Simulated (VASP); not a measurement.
# KRb2CrF6 (Fm-3m) in VASP: single point with PBE

Aim: the single point of KRb2CrF6 with PBE.

All numbers are computed with VASP 6.6.1; they aren't measurements. Logs are shortened: lines on timing, memory, paths and dates and some standing lists are left out, and cuts for length are marked.

## 1. The structure

It takes space group Fm-3m (No. 225, cubic). Conventional cell: a = 8.969 Å, b = 8.969 Å, c = 8.969 Å, α = 90.00°, β = 90.00°, γ = 90.00°. Around K (site symmetry m-3m) lie 6 F at 2.55 Å. Rb (site symmetry -43m) has 12 F at 3.19 Å as nearest neighbours. Cr (site symmetry m-3m) has 6 F at 1.93 Å as nearest neighbours. F (site symmetry 4mm) is surrounded by 1 Cr at 1.93 Å.

## 2. Single point, PBE, collinear spin, typed start

INCAR

```
SYSTEM = KRb2CrF6
PREC = Accurate
ENCUT = 520
EDIFF = 1E-6
ISMEAR = 0
SIGMA = 0.02
LREAL = .FALSE.
LASPH = .TRUE.
NELM = 150
ALGO = Normal
ISIF = 2
LWAVE = .FALSE.
LCHARG = .TRUE.
ISPIN = 2
MAGMOM = 0 0 0 2.62 0 0 0 0 0 0
LORBIT = 11
LMAXMIX = 4
GGA = PE
LELF = .TRUE.
LVHAR = .TRUE.
NBANDS = 56
```

KPOINTS

```
Automatic mesh
0
G
  6 6 6
  0 0 0
```

POSCAR

```
KRb2CrF6
1.0
    0.0000000000      4.4846461135      4.4846461135
    4.4846461135      0.0000000000      4.4846461135
    4.4846461135      4.4846461135      0.0000000000
K Rb Cr F
1 2 1 6
Direct
    0.5000000000      0.5000000000      0.5000000000
    0.2500000000      0.2500000000      0.2500000000
    0.7500000000      0.7500000000      0.7500000000
    0.0000000000      0.0000000000      0.0000000000
    0.7844040185      0.2155959815      0.2155959815
    0.2155959815      0.7844040185      0.2155959815
    0.2155959815      0.7844040185      0.7844040185
    0.7844040185      0.2155959815      0.7844040185
    0.2155959815      0.2155959815      0.7844040185
    0.7844040185      0.7844040185      0.2155959815
```

Potentials or basis: VASP PAW PBE potentials, release 64 (K_sv, Rb_sv, Cr_pv, F).

The run is started by

```
> cat potpaw_PBE.64/K_sv/POTCAR potpaw_PBE.64/Rb_sv/POTCAR potpaw_PBE.64/Cr_pv/POTCAR potpaw_PBE.64/F/POTCAR > POTCAR
> mpirun -np 1 vasp_std > vasp.out
```

OUTCAR:

```text
SYSTEM = KRb2CrF6
   PREC = Accurate
   ENCUT = 520
   EDIFF = 1E-6
   ISMEAR = 0
   LREAL = .FALSE.
   LASPH = .TRUE.
   NELM = 150
   ISIF = 2
   ISPIN = 2
   LORBIT = 11
   GGA = PE

 ion  position               nearest neighbor table
   1  0.500  0.500  0.500-   5 2.55   6 2.55   7 2.55   8 2.55   9 2.55  10 2.55   2 3.88   2 3.88
                             2 3.88   3 3.88   2 3.88   3 3.88   3 3.88   3 3.88
   2  0.250  0.250  0.250-  10 3.19  10 3.19   9 3.19   9 3.19   7 3.19   8 3.19   7 3.19   8 3.19
                             5 3.19   5 3.19   6 3.19   6 3.19   1 3.88   4 3.88   4 3.88   4 3.88
   3  0.750  0.750  0.750-  10 3.19  10 3.19   9 3.19   9 3.19   6 3.19   8 3.19   5 3.19   8 3.19
                             7 3.19   6 3.19   7 3.19   5 3.19   4 3.88   1 3.88   1 3.88   4 3.88
   4  0.000  0.000  0.000-   5 1.93   6 1.93   7 1.93   8 1.93   9 1.93  10 1.93   3 3.88   3 3.88
                             2 3.88   3 3.88   3 3.88   2 3.88   2 3.88   2 3.88
   5  0.784  0.216  0.216-   4 1.93   1 2.55   3 3.19   2 3.19   3 3.19   2 3.19
   6  0.216  0.784  0.216-   4 1.93   1 2.55   3 3.19   2 3.19   3 3.19   2 3.19
   7  0.216  0.784  0.784-   4 1.93   1 2.55   3 3.19   3 3.19   2 3.19   2 3.19
   8  0.784  0.216  0.784-   4 1.93   1 2.55   3 3.19   3 3.19   2 3.19   2 3.19
   9  0.216  0.216  0.784-   4 1.93   1 2.55   3 3.19   2 3.19   3 3.19   2 3.19
  10  0.784  0.784  0.216-   4 1.93   1 2.55   3 3.19   3 3.19   2 3.19   2 3.19

  LATTYP: Found a face centered cubic cell.
 ALAT       =     8.9692922270

  Lattice vectors:

 A1 = (   0.0000000000,   4.4846461135,   4.4846461135)
 A2 = (   4.4846461135,   0.0000000000,   4.4846461135)
 A3 = (   4.4846461135,   4.4846461135,   0.0000000000)

Analysis of symmetry for initial positions (statically):
=====================================================================
 Subroutine PRICEL returns:
 Original cell was already a primitive cell.

 Routine SETGRP: Setting up the symmetry group for a
 face centered cubic supercell.

 Subroutine GETGRP returns: Found 48 space group operations
 (whereof 48 operations were pure point group operations)
 out of a pool of 48 trial point group operations.

The static configuration has the point symmetry O_h .

Analysis of symmetry for dynamics (positions and initial velocities):
=====================================================================
 Subroutine PRICEL returns:
 Original cell was already a primitive cell.

 Routine SETGRP: Setting up the symmetry group for a
 face centered cubic supercell.

 Subroutine GETGRP returns: Found 48 space group operations
 (whereof 48 operations were pure point group operations)
 out of a pool of 48 trial point group operations.

The dynamic configuration has the point symmetry O_h .

Analysis of structural, dynamic, and magnetic symmetry:
[... 177 lines left out ...]
  band No.  band energies     occupation
      1     -43.4676      1.00000
      2     -43.4674      1.00000
      3     -43.4673      1.00000
      4     -28.0415      1.00000
      5     -25.4550      1.00000
      6     -25.4244      1.00000
[... 869 lines left out ...]
     51       8.0767      0.00000
     52       8.1237      0.00000
 Fermi energy:         0.7033836639

 spin component 2

 k-point     1 :       0.0000    0.0000    0.0000
  band No.  band energies     occupation
      1     -40.5395      1.00000
      2     -40.5395      1.00000
      3     -40.5395      1.00000
      4     -28.0429      1.00000
      5     -25.4543      1.00000
      6     -25.4239      1.00000
[... 869 lines left out ...]
     51       8.1422      0.00000
     52       8.3484      0.00000
 [bands above 52 left out]

------------------------ aborting loop because EDIFF is reached ----------------------------------------

  FORCE on cell =-STRESS in cart. coord.  units (eV):
  Direction    XX          YY          ZZ          XY          YZ          ZX
  --------------------------------------------------------------------------------------
  -------------------------------------------------------------------------------------
  Total        0.1175363      0.1175363      0.1175363      0.0000000     -0.0000000     -0.0000000
  in kB        1.0439219      1.0439219      1.0439219      0.0000000     -0.0000000     -0.0000000
  external PRESSURE =       1.0439219 kB  Pullay stress =       0.0000000 kB

 VOLUME and BASIS-vectors are now :
 -----------------------------------------------------------------------------
  energy-cutoff  :      520.00
  volume of cell :      180.39
      direct lattice vectors                 reciprocal lattice vectors
     0.000000000  4.484646114  4.484646114    -0.111491517  0.111491517  0.111491517
     4.484646114  0.000000000  4.484646114     0.111491517 -0.111491517  0.111491517
     4.484646114  4.484646114  0.000000000     0.111491517  0.111491517 -0.111491517

 POSITION                                       TOTAL-FORCE (eV/Angst)
 -----------------------------------------------------------------------------------
      4.48465      4.48465      4.48465        -0.000000      0.000000      0.000000
      2.24232      2.24232      2.24232         0.000000      0.000000      0.000000
      6.72697      6.72697      6.72697        -0.000000     -0.000000      0.000000
      0.00000      0.00000      0.00000        -0.000000      0.000000      0.000000
      1.93374      4.48465      4.48465         0.051661      0.000000      0.000000
      4.48465      1.93374      4.48465        -0.000000      0.051661      0.000000
      7.03555      4.48465      4.48465        -0.051661      0.000000      0.000000
      4.48465      7.03555      4.48465        -0.000000     -0.051661      0.000000
      4.48465      4.48465      1.93374        -0.000000      0.000000      0.051661
      4.48465      4.48465      7.03555        -0.000000      0.000000     -0.051661
 -----------------------------------------------------------------------------------
    total drift:                               -0.000000     -0.000000      0.000000

  FREE ENERGIE OF THE ION-ELECTRON SYSTEM (eV)
  ---------------------------------------------------
  free  energy   TOTEN  =       -51.5619627434 eV

  energy  without entropy=      -51.5619627434  energy(sigma->0) =      -51.56196274

 total charge

# of ion       s       p       d       tot
------------------------------------------
    1        1.958   5.602   0.035   7.595
    2        1.934   5.357   0.012   7.303
    3        1.934   5.357   0.012   7.303
    4        0.269   6.319   3.990  10.578
    5        1.734   4.357   0.000   6.092
    6        1.734   4.357   0.000   6.092
    7        1.734   4.357   0.000   6.092
    8        1.734   4.357   0.000   6.092
    9        1.734   4.357   0.000   6.092
   10        1.734   4.357   0.000   6.092
--------------------------------------------------
tot         16.502  48.778   4.050  69.330

 magnetization (x)

# of ion       s       p       d       tot
------------------------------------------
    1       -0.000  -0.001   0.000  -0.001
    2        0.000   0.000   0.000   0.001
    3        0.000   0.000   0.000   0.001
    4        0.017   0.021   2.768   2.806
    5       -0.000   0.012   0.000   0.012
    6       -0.000   0.012   0.000   0.012
    7       -0.000   0.012   0.000   0.012
    8       -0.000   0.012   0.000   0.012
    9       -0.000   0.012   0.000   0.012
   10       -0.000   0.012   0.000   0.012
--------------------------------------------------
tot          0.016   0.094   2.769   2.880
```

It took 5.4 min on 1 thread of AMD EPYC 9R45 (Zen 5), shared host; peak memory 0.52 GiB.

What came out:

- Free energy: -51.5620 eV
- Pressure: 0.1 GPa
- Largest force: 0.052 eV/Å
- Band gap on the k mesh: 2.46 eV, direct
- Net moment: 3.00 μB per cell
- Site moments: K -0.00; Rb +0.00; Cr +2.81; F +0.01 μB
- Valence electrons inside the program's atomic spheres: K 7.59; Rb 7.30; Cr 10.58; F 6.09

Forces in eV/Å, atoms in the order of the input:
```
K    0.000  0.000  0.000
Rb   0.000  0.000  0.000
Rb   0.000  0.000  0.000
Cr   0.000  0.000  0.000
F    0.052  0.000  0.000
F    0.000  0.052  0.000
F   -0.052  0.000  0.000
F    0.000 -0.052  0.000
F    0.000  0.000  0.052
F    0.000  0.000 -0.052
```

Levels at points of the mesh, in eV from the valence-band top:
Spin up:
```tsv
k point	band 40	band 41	band 42	band 43	band 44	band 45
(0.00, 0.00, 0.00)	-0.08	-0.08	-0.08	2.59	2.59	3.49
(0.50, 0.00, 0.00)	-0.06	-0.03	-0.03	2.68	2.68	5.42
(0.50, 0.50, 0.00)	-0.12	0.00	0.00	2.46	2.61	5.49
```
Spin down:
```tsv
k point	band 36	band 37	band 38	band 39	band 40	band 41	band 42	band 43
(0.00, 0.00, 0.00)	-3.39	-3.02	-3.02	-3.02	3.02	3.02	3.02	3.55
(0.50, 0.00, 0.00)	-3.45	-3.13	-3.13	-3.10	3.06	3.08	3.08	4.03
(0.50, 0.50, 0.00)	-3.46	-3.24	-3.24	-3.03	3.00	3.11	3.11	3.77
```

Caveat: a cell with one magnetic atom can't hold antiferromagnetic order, which such compounds often take. A k mesh can miss the band edges.
